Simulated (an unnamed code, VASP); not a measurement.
# CaF2 (Fluorite): VASP beside the unnamed code, part 2 of 2

Aim: how closely do two programs agree when they are given the same cell, functional and k mesh? The cell is taken from a series of VASP runs on this material, whose earlier steps may have relaxed, scaled or displaced it; both programs get it as it stands.

VASP 6.6.1 and the unnamed code.

So far. Step 4 (Side by side): The walks stopped with 0.01 GPa left in the unnamed code and 0.08 GPa in VASP; each walk ends within a tolerance, so the volume difference is uncertain by about these residues over the bulk modulus, most in soft cells.

## Step 5: unnamed code: relaxation of cell and atoms, HSE06

Level of this step: the unnamed code beside VASP: Kohn-Sham DFT, plane waves, HSE06 (unnamed code).

The relaxed volume is the usual yardstick between codes: its relative difference is about their pressure difference at one cell divided by the bulk modulus.

The cell is taken from a series of VASP runs on this material, whose earlier steps may have relaxed, scaled or displaced it; both programs get it as it stands.

input.yaml reads:

```yaml
crystal:
  lattice:
    - [0.0, 2.731, 2.731]
    - [2.731, 0.0, 2.731]
    - [2.731, 2.731, 0.0]
  atoms:
    - { symbol: Ca, position: [0.0, 0.0, 0.0] }
    - { symbol: F, position: [0.75, 0.75, 0.75] }
    - { symbol: F, position: [0.25, 0.25, 0.25] }
hamiltonian:
  xc: { exchange: pbe, correlation: pbe, exx: { coeff: 0.25, omega: 0.2 } }
  pseudopotentials: { kind: paw }
kpoints:
  mp_grid: { grid: [5, 5, 5] }
scf:
  occupations: { method: gaussian, width: 0.03 }
relax:
  f_tol: 0.01
  max_steps: 60
  cell: { stress_tol: 0.05 }
output:
  forces: true
  stress: true
  write_density: true
  write_potential: true
  elf: true
  volumetric_format: npy
```

Command:

```sh
$ dft run input.yaml --threads 4 --pin off --max-ram 9216MiB --backend cpu --events-out ev --progress --plain --runs-dir out
```

Numbers of over 12 decimals in the logs are rounded to 6 here.

The log of the run:

```text
[...]
Crystal: 3 atoms, lattice volume = 40.738 Å³
Basis set: ecut = 420 eV, 821 PW (Γ), exchange–correlation on 54×54×54 points (8 copies of the dense FFT grid, shifted against one another)
Bands: 16, of which v1, the nominal top of the filled ones, is band 12 counted from 1 (11 counted from 0)
Symmetry: 48 space group operations
[...]
k-points: 10 of 125
[...]
guard bands above this table: 2 of the run's 16 bands. The solve was not asked for them (output.publish_guard_bands: true or output.eigenvalues: true publishes all)
--- Relaxed structure (2 steps of the walk, 2 accepted, 1 SCFs on fresh bases) ---
[...]
cell:  # Å, volume = 40.8403 Å³
    - [0, 2.733294, 2.733294]
    - [2.733294, 0, 2.733294]
    - [2.733294, 2.733294, 0]
  atoms:
    - { symbol: Ca, position: [0, 0, 0] }
    - { symbol: F, position: [0.75, 0.75, 0.75] }
    - { symbol: F, position: [0.250000, 0.250000, 0.250000] }
[key lines of the parts left out:]
Free energy (F): -3440.375045 eV
Fermi energy:    6.335343 eV
P = ⅓ Tr σ = 0.0470 GPa (0.470 kbar)
```

Elapsed: 17 s, on 4 threads of Intel Xeon Platinum 8488C (Sapphire Rapids), shared host; peak memory 0.76 GiB.

## Step 6: VASP: relaxation of cell and atoms, HSE06

The same cell, functional, mesh and smearing now go to VASP, with its own data sets and cutoff.

The run reads the wave functions of an earlier VASP run, which isn't shown here.

INCAR reads:

```
SYSTEM = CaF2
PREC = Accurate
ENCUT = 520
EDIFF = 1E-06
NELM = 100
ISMEAR = 0
SIGMA = 0.03
LREAL = .FALSE.
ALGO = Normal
LHFCALC = .TRUE.
AEXX = 0.25
GGA = PE
HFSCREEN = 0.2
LASPH = .TRUE.
NBANDS = 18
PRECFOCK = Fast
LORBIT = 11
LWAVE = .FALSE.
LCHARG = .FALSE.
KPAR = 2
IBRION = 2
NSW = 50
ISIF = 3
EDIFFG = -0.01
```

POSCAR reads:

```
CaF2
1.0
    0.0000000000      2.7310000000      2.7310000000
    2.7310000000      0.0000000000      2.7310000000
    2.7310000000      2.7310000000      0.0000000000
Ca F
1 2
Direct
    0.0000000000      0.0000000000      0.0000000000
    0.7500000000      0.7500000000      0.7500000000
    0.2500000000      0.2500000000      0.2500000000
```

KPOINTS reads:

```
Automatic mesh
0
Gamma
5 5 5
0 0 0
```

PAW data sets: Ca_sv and F (PBE family, release 64).

Command:

```sh
$ mpirun -np 2 vasp_std
```

The log of the run:

```text
[banner, memory and clock lines left out]
running    2 mpi-ranks, on    1 nodes
[...]
LDA part: xc-table for (Slater+PW92), standard interpolation
 found WAVECAR, reading the header
 POSCAR, INCAR and KPOINTS ok, starting setup
[...]
reading WAVECAR
 the WAVECAR file was read successfully
 initial charge from wavefunction
 entering main loop
       N       E                     dE             d eps       ncg     rms          rms(c)
DAV:   1    -0.206608945415E+02   -0.20661E+02   -0.83897E-01   416   0.827E+00    0.126E+00
DAV:   2    -0.206250599877E+02    0.35835E-01   -0.10263E-01   372   0.338E+00    0.446E-01
DAV:   3    -0.206229805643E+02    0.20794E-02   -0.36455E-02   412   0.142E+00    0.304E-01
DAV:   4    -0.206230858825E+02   -0.10532E-03   -0.12498E-03   486   0.298E-01    0.195E-01
DAV:   5    -0.206227462929E+02    0.33959E-03   -0.55080E-04   400   0.214E-01    0.873E-02
DAV:   6    -0.206226937612E+02    0.52532E-04   -0.72540E-05   422   0.858E-02    0.458E-02
[...]
1 F= -.20622665E+02 E0= -.20622665E+02  d E =-.206227E+02
[...]
N       E                     dE             d eps       ncg     rms          rms(c)
DAV:   1    -0.206339337677E+02   -0.11268E-01   -0.29128E-01   420   0.537E+00    0.804E-01
DAV:   2    -0.206248311162E+02    0.91027E-02   -0.16930E-02   484   0.106E+00    0.337E-01
DAV:   3    -0.206234519418E+02    0.13792E-02   -0.73534E-03   394   0.696E-01    0.117E-01
DAV:   4    -0.206232943352E+02    0.15761E-03   -0.10469E-03   570   0.265E-01    0.396E-02
DAV:   5    -0.206232862131E+02    0.81222E-05   -0.26991E-04   606   0.134E-01    0.211E-02
DAV:   6    -0.206233047830E+02   -0.18570E-04   -0.45096E-05   632   0.424E-02    0.185E-02
DAV:   7    -0.206233110615E+02   -0.62785E-05   -0.76672E-06   596   0.143E-02    0.126E-02
DAV:   8    -0.206233131059E+02   -0.20444E-05   -0.14548E-06   364   0.799E-03    0.790E-03
DAV:   9    -0.206233135288E+02   -0.42291E-06   -0.95996E-07   372   0.587E-03
   2 F= -.20623314E+02 E0= -.20623314E+02  d E =-.648189E-03
 trial-energy change:   -0.000648  1 .order   -0.000641   -0.001348    0.000065
 step:   0.9550(harm=  0.9538)  dis= 0.00000  next Energy=   -20.623315 (dE=-0.650E-03)
 reached required accuracy - stopping structural energy minimisation
```

Hardware: 2 MPI ranks of AMD EPYC 7R43 (Zen 3), shared host.

Parts of OUTCAR (step 6):

```text
  Total       -0.0080967     -0.0080967     -0.0080967      0.0000000      0.0000000      0.0000000
  in kB       -0.3158821     -0.3158821     -0.3158821      0.0000000      0.0000000      0.0000000
  external PRESSURE =      -0.3158821 kB  Pullay stress =       0.0000000 kB

 POSITION                                       TOTAL-FORCE (eV/Angst)
 -----------------------------------------------------------------------------------
      2.73834      5.47668      2.73834         0.000000     -0.000000      0.000000
      4.10751      4.10751      4.10751         0.000000      0.000000      0.000000
      1.36917      1.36917      1.36917        -0.000000     -0.000000     -0.000000
 -----------------------------------------------------------------------------------
    total drift:                                0.000000      0.000000      0.000000

  FREE ENERGIE OF THE ION-ELECTRON SYSTEM (eV)
  ---------------------------------------------------
  free  energy   TOTEN  =       -20.6233135288 eV

  energy  without entropy=      -20.6233135288  energy(sigma->0) =      -20.62331353

[... 1 part as in an earlier step ...]

[... 3 further parts left out ...]
[key lines of the parts left out:]
E-fermi :  -2.4933
```

## Step 7: Side by side

What differs besides the data sets and the points named for the pairs above, as far as they apply: exact exchange at q = 0 is treated differently, which shows on coarse meshes; the cutoff is 420 eV in the unnamed code and 520 eV in VASP; VASP takes a coarser grid for exact exchange (PRECFOCK = Fast). Total energies have different zeros and are not compared.

Both answers:

| quantity | unnamed code | VASP | difference |
| --- | --- | --- | --- |
| volume (Å³) | 40.84 | 41.07 | -0.55 % |
| edge a after relaxation, in the typed setting (Å) | 3.865 | 3.873 | -0.18 % |

The walks stopped with 0.05 GPa left in the unnamed code and -0.03 GPa in VASP; each walk ends within a tolerance, so the volume difference is uncertain by about these residues over the bulk modulus, most in soft cells.

## Step 8: Outcome

| Item | Value |
| --- | --- |
| difference in volume (relaxation of cell and atoms, r2SCAN) | -0.60 % |
| difference in volume (relaxation of cell and atoms, HSE06) | -0.55 % |

What this shows: The difference in volume is -0.60 % (relaxation of cell and atoms, r2SCAN), within the 1.2 % picked in this series as the mark of a large difference, as far as the stopping tolerances let one tell. Such differences can come from data sets, numerical settings and the points named under the comparisons, not from the functional's error against experiment.

[Lines on the potential files, build, host, timing and source positions are cut from VASP's logs without a mark.]

[Logs are printed without paths, hosts, clocks, repeated set-up lines and the standing remarks that a program may print on its own settings, such as how far it seeks lower states.]

[Hosts, paths, dates, database ids (printed as entryN), source tags and the programs' standing remarks are cut or masked in the printed files.]
